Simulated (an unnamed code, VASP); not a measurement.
**AgI (Iodargyrite): VASP beside the unnamed code**

One calculation is typed for both programs; each brings its own data sets. How far apart do they land? The cell is taken from a series of runs on this material, whose earlier steps may have relaxed, scaled, displaced or heated it; both programs get it as it stands.

Calculated with the unnamed code; plane waves, with VASP 6.6.1 beside it; PBE.

## 1. The structure

It takes space group P6_3mc (No. 186, hexagonal). The conventional cell has a = 4.685 Å, b = 4.685 Å, c = 7.663 Å, α = 90.00°, β = 90.00°, γ = 120.00°. Ag has 4 I at 2.87 Å nearest. Nearest to I lie 4 Ag at 2.87 Å. Farther neighbours and most contacts between anions are not listed.

As a file:

```cif
data_structure
_symmetry_space_group_name_H-M 'P6_3mc'
_symmetry_Int_Tables_number 186
_cell_length_a 4.6852
_cell_length_b 4.6852
_cell_length_c 7.6631
_cell_angle_alpha 90.000
_cell_angle_beta 90.000
_cell_angle_gamma 120.000
_cell_volume 145.67
loop_
_atom_site_label
_atom_site_type_symbol
_atom_site_symmetry_multiplicity
_atom_site_Wyckoff_symbol
_atom_site_fract_x
_atom_site_fract_y
_atom_site_fract_z
_atom_site_occupancy
Ag1 Ag 2 b 0.66667 0.33333 0.62762 1
I1 I 2 b 0.66667 0.33333 0.00238 1
```

## 2. VASP: zone-centre phonons, PBE

Second derivatives magnify differences that forces hide, and they need a tight electronic threshold.

Lines of VASP's logs that name or quote its potential files are left out.

File INCAR:

```
SYSTEM = AgI
PREC = Accurate
ENCUT = 500
EDIFF = 1E-08
NELM = 120
ISMEAR = 0
SIGMA = 0.01
LREAL = .FALSE.
ALGO = Normal
GGA = PE
NBANDS = 24
LASPH = .TRUE.
LORBIT = 11
LWAVE = .FALSE.
LCHARG = .FALSE.
ISIF = 2
IBRION = 8
GGA_COMPAT = .FALSE.
EFERMI = MIDGAP
KPAR = 2
```

File POSCAR:

```
AgI
1.0
    4.6851566737      0.0000000000      0.0000000000
   -2.3425783368      4.0574647002      0.0000000000
    0.0000000000      0.0000000000      7.6631062173
Ag I
2 2
Direct
    0.6666666666      0.3333333332      0.6276225932
    0.3333333332      0.6666666666      0.1276225932
    0.6666666666      0.3333333332      0.0023774068
    0.3333333332      0.6666666666      0.5023774068
```

File KPOINTS:

```
Automatic mesh
0
Gamma
6 6 4
0 0 0
```

Potentials, in the order of the species: Ag and I (PBE family, release 64).

Command:

```console
> mpirun -np 2 vasp_std
```

Numbers of over 12 decimals in the logs are rounded to 6 here.

The log of the run:

```text
[banner, memory and clock lines left out]
running    2 mpi-ranks, on    1 nodes
 distrk:  each k-point on    1 cores,    2 groups
 distr:  one band on    1 cores,    1 groups

 POSCAR found type information on POSCAR AgI
 POSCAR found :  2 types and       4 ions
 LDA part: xc-table for (Slater+PW92), standard interpolation
 POSCAR, INCAR and KPOINTS ok, starting setup
 FFT: planning ... GRIDC
 FFT: planning ... GRID_SOFT
 FFT: planning ... GRID
 WAVECAR not read
 entering main loop
       N       E                     dE             d eps       ncg     rms          rms(c)
DAV:   1     0.200230944410E+03    0.20023E+03   -0.15341E+04  1008   0.124E+03
DAV:   2     0.103997901806E+00   -0.20013E+03   -0.19237E+03  1176   0.244E+02
DAV:   3    -0.956179082206E+01   -0.96658E+01   -0.96249E+01  1232   0.539E+01
DAV:   4    -0.974261309293E+01   -0.18082E+00   -0.18079E+00  1344   0.730E+00
DAV:   5    -0.974398236959E+01   -0.13693E-02   -0.13690E-02  1248   0.714E-01    0.632E+00
DAV:   6    -0.957669085182E+01    0.16729E+00   -0.59321E-01  1080   0.876E+00    0.470E+00
DAV:   7    -0.958000532746E+01   -0.33145E-02   -0.17303E-01  1128   0.198E+00    0.192E+00
DAV:   8    -0.958002726039E+01   -0.21933E-04   -0.11568E-02  1168   0.105E+00    0.474E-01
DAV:   9    -0.958026040552E+01   -0.23315E-03   -0.27769E-03  1168   0.496E-01    0.103E-01
DAV:  10    -0.958032563982E+01   -0.65234E-04   -0.22902E-04  1192   0.162E-01    0.345E-02
DAV:  11    -0.958039401544E+01   -0.68376E-04   -0.16840E-04  1096   0.871E-02    0.495E-02
DAV:  12    -0.958038599095E+01    0.80245E-05   -0.14795E-05  1272   0.400E-02    0.354E-02
DAV:  13    -0.958038993015E+01   -0.39392E-05   -0.41465E-05  1080   0.271E-02    0.431E-02
DAV:  14    -0.958038634195E+01    0.35882E-05   -0.96979E-06  1224   0.196E-02    0.146E-02
DAV:  15    -0.958038635490E+01   -0.12945E-07   -0.91467E-08  1160   0.209E-03    0.136E-02
DAV:  16    -0.958038641802E+01   -0.63121E-07   -0.13375E-07  1104   0.289E-03    0.761E-03
DAV:  17    -0.958038645163E+01   -0.33607E-07   -0.31378E-07  1072   0.283E-03    0.196E-03
DAV:  18    -0.958038642873E+01    0.22897E-07   -0.23779E-08  1144   0.989E-04    0.103E-03
DAV:  19    -0.958038642046E+01    0.82691E-08   -0.16739E-09   696   0.363E-04
   1 F= -.95803864E+01 E0= -.95803864E+01  d E =0.000000E+00
 Linear response reoptimize wavefunctions to high precision
DAV:   1    -0.958038643169E+01   -0.11234E-07   -0.46701E-10   800   0.146E-04
DAV:   2    -0.958038643181E+01   -0.11914E-09   -0.57770E-11   576   0.506E-05
DAV:   3    -0.958038643174E+01    0.68212E-10   -0.12523E-11   576   0.253E-05
 Linear response DOF=           4
 Linear response progress:
  Degree of freedom:   1/  4
       N       E                     dE             d eps       ncg     rms          rms(c)
RMM:   1    -0.307684973894E+00   -0.30768E+00   -0.22463E-01  6098   0.332E+00
RMM:   2    -0.305518994287E+00    0.21660E-02   -0.26050E-03  5509   0.332E-01    0.835E-02
RMM:   3    -0.305523201025E+00   -0.42067E-05   -0.42169E-05  6043   0.440E-02    0.497E-02
RMM:   4    -0.305532137226E+00   -0.89362E-05   -0.11583E-05  6195   0.197E-02    0.298E-03
RMM:   5    -0.305534037665E+00   -0.19004E-05   -0.21740E-07  6290   0.290E-03    0.216E-03
RMM:   6    -0.305533426953E+00    0.61071E-06   -0.28209E-07  6234   0.237E-03    0.496E-04
RMM:   7    -0.305531301673E+00    0.21253E-05   -0.85532E-08  6337   0.580E-04    0.115E-04
RMM:   8    -0.305530972970E+00    0.32870E-06   -0.19542E-07  6425   0.128E-04    0.249E-05
RMM:   9    -0.305531040915E+00   -0.67945E-07   -0.22013E-08  6145   0.603E-05    0.677E-06
RMM:  10    -0.305531062150E+00   -0.21235E-07   -0.42204E-08  6470   0.176E-05    0.255E-06
RMM:  11    -0.305531054138E+00    0.80122E-08   -0.40275E-09  6302   0.746E-06    0.104E-06
 first order change of Fermi-energy  -0.93103E-01
 force on displaced ion       1 direction 1 :  -1.697   0.000   0.000
 Linear response progress:
  Degree of freedom:   2/  4
       N       E                     dE             d eps       ncg     rms          rms(c)
RMM:   1    -0.314199017292E+00   -0.31420E+00   -0.22531E-01  1913   0.331E+00
RMM:   2    -0.311803639217E+00    0.23954E-02   -0.26481E-03  1744   0.336E-01    0.875E-02
RMM:   3    -0.311772825831E+00    0.30813E-04   -0.59266E-05  1880   0.481E-02    0.521E-02
RMM:   4    -0.311751145433E+00    0.21680E-04   -0.43120E-05  1954   0.259E-02    0.995E-03
RMM:   5    -0.311747845750E+00    0.32997E-05   -0.81915E-06  1962   0.664E-03    0.306E-03
RMM:   6    -0.311745668141E+00    0.21776E-05   -0.32988E-06  1952   0.319E-03    0.167E-03
RMM:   7    -0.311745366076E+00    0.30207E-06   -0.41511E-07  1922   0.193E-03    0.340E-04
RMM:   8    -0.311745988679E+00   -0.62260E-06   -0.30503E-07  1980   0.479E-04    0.161E-04
RMM:   9    -0.311746829126E+00   -0.84045E-06   -0.60301E-08  1915   0.284E-04    0.353E-05
RMM:  10    -0.311747057699E+00   -0.22857E-06   -0.25559E-08  2009   0.621E-05    0.164E-05
RMM:  11    -0.311747220285E+00   -0.16259E-06    0.60133E-10  1912   0.480E-05    0.621E-06
RMM:  12    -0.311747209455E+00    0.10831E-07   -0.72339E-10  2014   0.103E-05    0.357E-06
RMM:  13    -0.311747200364E+00    0.90905E-08   -0.16523E-09  1876   0.718E-06    0.643E-07
 first order change of Fermi-energy  -0.98921E-01
 force on displaced ion       1 direction 3 :  -0.000   0.000  -2.133
 Linear response progress:
  Degree of freedom:   3/  4
       N       E                     dE             d eps       ncg     rms          rms(c)
RMM:   1    -0.825867463124E-01   -0.82587E-01    0.51332E-02  9340   0.106E+00
RMM:   2    -0.822589530303E-01    0.32779E-03   -0.12001E-03  5652   0.203E-01    0.785E-02
RMM:   3    -0.823404811771E-01   -0.81528E-04   -0.62407E-05  6022   0.476E-02    0.504E-02
RMM:   4    -0.824611708957E-01   -0.12069E-03   -0.19840E-05  6216   0.243E-02    0.103E-02
RMM:   5    -0.824881979119E-01   -0.27027E-04   -0.49430E-07  6314   0.527E-03    0.266E-03
RMM:   6    -0.824916758472E-01   -0.34779E-05   -0.29808E-07  6319   0.236E-03    0.504E-04
RMM:   7    -0.824931008018E-01   -0.14250E-05   -0.15275E-07  6378   0.601E-04    0.141E-04
RMM:   8    -0.824933846991E-01   -0.28390E-06    0.98939E-08  6374   0.231E-04    0.486E-05
RMM:   9    -0.824934045203E-01   -0.19821E-07    0.74863E-08  6340   0.782E-05    0.107E-05
RMM:  10    -0.824934291448E-01   -0.24624E-07   -0.25148E-08  6503   0.193E-05    0.608E-06
RMM:  11    -0.824934673536E-01   -0.38209E-07   -0.41889E-09  6291   0.877E-06    0.255E-06
RMM:  12    -0.824934634171E-01    0.39365E-08    0.34819E-09  5706   0.296E-06    0.156E-06
 first order change of Fermi-energy  -0.80232E-01
 force on displaced ion       3 direction 1 :  -2.103  -0.001   0.000
 Linear response progress:
  Degree of freedom:   4/  4
       N       E                     dE             d eps       ncg     rms          rms(c)
RMM:   1    -0.974390706029E-01   -0.97439E-01    0.55702E-02  2828   0.107E+00
RMM:   2    -0.967266302490E-01    0.71244E-03   -0.13229E-03  1785   0.210E-01    0.938E-02
RMM:   3    -0.967761342180E-01   -0.49504E-04   -0.11087E-04  1866   0.584E-02    0.633E-02
RMM:   4    -0.968333445481E-01   -0.57210E-04   -0.30072E-05  1924   0.256E-02    0.122E-02
RMM:   5    -0.968378706569E-01   -0.45261E-05   -0.11862E-06  1970   0.539E-03    0.326E-03
RMM:   6    -0.968348509562E-01    0.30197E-05    0.60273E-08  1975   0.209E-03    0.914E-04
RMM:   7    -0.968345800716E-01    0.27088E-06    0.19518E-08  1991   0.610E-04    0.416E-04
RMM:   8    -0.968348315760E-01   -0.25150E-06   -0.13532E-07  1961   0.341E-04    0.655E-05
RMM:   9    -0.968347754261E-01    0.56150E-07   -0.39475E-08  1982   0.130E-04    0.347E-05
RMM:  10    -0.968347260222E-01    0.49404E-07   -0.14885E-08  1974   0.337E-05    0.104E-05
RMM:  11    -0.968347630384E-01   -0.37016E-07   -0.41804E-08  1975   0.195E-05    0.268E-06
RMM:  12    -0.968347624910E-01    0.54735E-09   -0.25164E-08  1923   0.438E-06    0.149E-06
 first order change of Fermi-energy   0.98857E-01
 force on displaced ion       3 direction 3 :  -0.000   0.000  -3.308
 Linear response finished
```

Hardware: 2 MPI ranks of Intel Xeon Platinum 8375C at 2.90GHz (Ice Lake), shared host.

Parts of OUTCAR (step 2):

```text
ion  position               nearest neighbor table
   1  0.667  0.333  0.628-   4 2.87   4 2.87   4 2.87   3 2.87
   2  0.333  0.667  0.128-   3 2.87   3 2.87   3 2.87   4 2.87
   3  0.667  0.333  0.002-   2 2.87   2 2.87   2 2.87   1 2.87
   4  0.333  0.667  0.502-   1 2.87   1 2.87   1 2.87   2 2.87

  LATTYP: Found a hexagonal cell.
 ALAT       =     4.6851566737
 C/A-ratio  =     1.6356136520

 Subroutine GETGRP returns: Found 12 space group operations
 (whereof  6 operations were pure point group operations)

The static configuration has the point symmetry C_3v.
 The point group associated with its full space group is C_6v.

 Found     21 irreducible k-points:

   k-points           NKPTS =     21   k-points in BZ     NKDIM =     21   number of bands    NBANDS=     24

   dimension x,y,z NGX =    36 NGY =   36 NGZ =   56
   dimension x,y,z NGXF=    72 NGYF=   72 NGZF=  112

   ENCUT  =  500.0 eV  36.75 Ry    6.06 a.u.   8.54  8.54 13.97*2*pi/ulx,y,z

   NELECT =      36.0000    total number of electrons

 k-points in reciprocal lattice and weights: Automatic mesh
   0.00000000  0.00000000  0.00000000       0.007
   0.16666667  0.00000000  0.00000000       0.042
   0.33333333  0.00000000  0.00000000       0.042
   0.50000000  0.00000000  0.00000000       0.021
   0.16666667  0.16666667  0.00000000       0.042
   0.33333333  0.16666667  0.00000000       0.083
   0.33333333  0.33333333  0.00000000       0.014
   0.00000000  0.00000000  0.25000000       0.014
   0.16666667  0.00000000  0.25000000       0.083
[...]
0.33333333  0.16666667  0.50000000       0.083
   0.33333333  0.33333333  0.50000000       0.014

 average (electrostatic) potential at core
       1 -75.0983       2 -75.0983       3 -93.1697       4 -93.1697

  Total       -0.0397578     -0.0397578     -0.0385439     -0.0000000      0.0000000      0.0000000
  in kB       -0.4372692     -0.4372692     -0.4239189     -0.0000000      0.0000000      0.0000000
  external PRESSURE =      -0.4328191 kB  Pullay stress =       0.0000000 kB

  energy-cutoff  :      500.00
  volume of cell :      145.67
      direct lattice vectors                 reciprocal lattice vectors
     4.685156674  0.000000000  0.000000000     0.213440034  0.123229661  0.000000000
    -2.342578337  4.057464700  0.000000000     0.000000000  0.246459322  0.000000000
     0.000000000  0.000000000  7.663106217     0.000000000  0.000000000  0.130495386

 POSITION                                       TOTAL-FORCE (eV/Angst)
 -----------------------------------------------------------------------------------
      2.34258      1.35249      4.80954        -0.000000     -0.000000     -0.000859
     -0.00000      2.70498      0.97799         0.000000     -0.000000     -0.000859
      2.34258      1.35249      0.01822         0.000000     -0.000000      0.000859
     -0.00000      2.70498      3.84977        -0.000000      0.000000      0.000859
 -----------------------------------------------------------------------------------
    total drift:                                0.000000      0.000001     -0.000422

 Eigenvectors and eigenvalues of the dynamical matrix
 ----------------------------------------------------

   1 f  =    3.266739 THz    20.525523 2PiTHz  108.966668 cm-1    13.510139 meV
             X         Y         Z           dx          dy          dz
      2.342578  1.352488  4.809539     0.000000   -0.000000    0.314457
     -0.000000  2.704976  0.977985    -0.000000    0.000000   -0.314457
      2.342578  1.352488  0.018218     0.000000   -0.000000   -0.633338
     -0.000000  2.704976  3.849771    -0.000000    0.000000    0.633338

   2 f  =    2.841948 THz    17.856488 2PiTHz   94.797193 cm-1    11.753349 meV
             X         Y         Z           dx          dy          dz
      2.342578  1.352488  4.809539     0.149269    0.442082   -0.000000
     -0.000000  2.704976  0.977985    -0.149269   -0.442082   -0.000000
      2.342578  1.352488  0.018218     0.169967    0.503382    0.000000
     -0.000000  2.704976  3.849771    -0.169967   -0.503382    0.000000

   3 f  =    2.841948 THz    17.856488 2PiTHz   94.797193 cm-1    11.753349 meV
             X         Y         Z           dx          dy          dz
      2.342578  1.352488  4.809539    -0.442082    0.149269   -0.000000
     -0.000000  2.704976  0.977985     0.442082   -0.149269   -0.000000
      2.342578  1.352488  0.018218    -0.503382    0.169967    0.000000
     -0.000000  2.704976  3.849771     0.503382   -0.169967    0.000000

   4 f  =    2.708053 THz    17.015199 2PiTHz   90.330925 cm-1    11.199602 meV
             X         Y         Z           dx          dy          dz
      2.342578  1.352488  4.809539     0.166173    0.492157   -0.000000
     -0.000000  2.704976  0.977985     0.166173    0.492157   -0.000000
      2.342578  1.352488  0.018218    -0.153475   -0.454548    0.000000
     -0.000000  2.704976  3.849771    -0.153475   -0.454548    0.000000

   5 f  =    2.708053 THz    17.015199 2PiTHz   90.330925 cm-1    11.199602 meV
             X         Y         Z           dx          dy          dz
      2.342578  1.352488  4.809539    -0.492157    0.166173   -0.000000
     -0.000000  2.704976  0.977985    -0.492157    0.166173   -0.000000
      2.342578  1.352488  0.018218     0.454548   -0.153475    0.000000
     -0.000000  2.704976  3.849771     0.454548   -0.153475    0.000000

   6 f  =    2.672344 THz    16.790830 2PiTHz   89.139790 cm-1    11.051920 meV
             X         Y         Z           dx          dy          dz
      2.342578  1.352488  4.809539    -0.000000    0.000000    0.520523
     -0.000000  2.704976  0.977985    -0.000000    0.000000    0.520523
      2.342578  1.352488  0.018218     0.000000   -0.000000   -0.478598
     -0.000000  2.704976  3.849771     0.000000   -0.000000   -0.478598

   7 f  =    2.143142 THz    13.465759 2PiTHz   71.487525 cm-1     8.863320 meV
             X         Y         Z           dx          dy          dz
      2.342578  1.352488  4.809539    -0.000000   -0.000000    0.633338
     -0.000000  2.704976  0.977985    -0.000000   -0.000000   -0.633338
      2.342578  1.352488  0.018218    -0.000000    0.000000    0.314457
     -0.000000  2.704976  3.849771     0.000000    0.000000   -0.314457

   8 f  =    0.616664 THz     3.874616 2PiTHz   20.569709 cm-1     2.550318 meV
             X         Y         Z           dx          dy          dz
      2.342578  1.352488  4.809539    -0.169971   -0.503381    0.000000
     -0.000000  2.704976  0.977985     0.169971    0.503381    0.000000
      2.342578  1.352488  0.018218     0.149272    0.442081    0.000000
     -0.000000  2.704976  3.849771    -0.149272   -0.442081    0.000000

   9 f  =    0.616664 THz     3.874616 2PiTHz   20.569709 cm-1     2.550318 meV
             X         Y         Z           dx          dy          dz
      2.342578  1.352488  4.809539     0.503381   -0.169971   -0.000000
     -0.000000  2.704976  0.977985    -0.503381    0.169971   -0.000000
      2.342578  1.352488  0.018218    -0.442081    0.149272   -0.000000
     -0.000000  2.704976  3.849771     0.442081   -0.149272   -0.000000

  10 f/i=    0.002386 THz     0.014990 2PiTHz    0.079582 cm-1     0.009867 meV
             X         Y         Z           dx          dy          dz
      2.342578  1.352488  4.809539     0.367269    0.308678   -0.000000
     -0.000000  2.704976  0.977985     0.367269    0.308678   -0.000000
      2.342578  1.352488  0.018218     0.397656    0.334217   -0.000000
     -0.000000  2.704976  3.849771     0.397656    0.334217   -0.000000

  11 f/i=    0.002386 THz     0.014990 2PiTHz    0.079582 cm-1     0.009867 meV
             X         Y         Z           dx          dy          dz
      2.342578  1.352488  4.809539     0.308678   -0.367269   -0.000000
     -0.000000  2.704976  0.977985     0.308678   -0.367269   -0.000000
      2.342578  1.352488  0.018218     0.334217   -0.397656   -0.000000
     -0.000000  2.704976  3.849771     0.334217   -0.397656   -0.000000

  12 f/i=    0.003611 THz     0.022686 2PiTHz    0.120438 cm-1     0.014932 meV
             X         Y         Z           dx          dy          dz
      2.342578  1.352488  4.809539     0.000000    0.000000    0.478598
     -0.000000  2.704976  0.977985     0.000000    0.000000    0.478598
      2.342578  1.352488  0.018218     0.000000    0.000000    0.520523
     -0.000000  2.704976  3.849771     0.000000    0.000000    0.520523

 ELASTIC MODULI CONTR FROM IONIC RELAXATION (kBar)
 Direction    XX          YY          ZZ          XY          YZ          ZX
 --------------------------------------------------------------------------------
 XX        -127.9192     50.6501     73.6946     -0.0000      0.0000      0.0000
 YY          50.6501   -127.9192     73.6946     -0.0000      0.0000     -0.0000
 ZZ          73.6946     73.6946   -140.5708      0.0000      0.0000     -0.0000
 XY          -0.0000     -0.0000      0.0000    -89.2846      0.0000     -0.0000
 YZ           0.0000     -0.0000      0.0000      0.0000    -30.7077     -0.0000
 ZX           0.0000     -0.0000     -0.0000     -0.0000     -0.0000    -44.2539
 --------------------------------------------------------------------------------
```

[end of part 1 of 2]

[Lines on the potential files, build, host, timing and source positions are cut from VASP's logs without a mark.]

[Logs are printed without paths, hosts, clocks, repeated set-up lines and the standing remarks that a program may print on its own settings, such as how far it seeks lower states.]

[Hosts, paths, dates, database ids (printed as entryN), source tags and the programs' standing remarks are cut or masked in the printed files.]

[VASP runs that did not converge can be left out without a line of their own.]
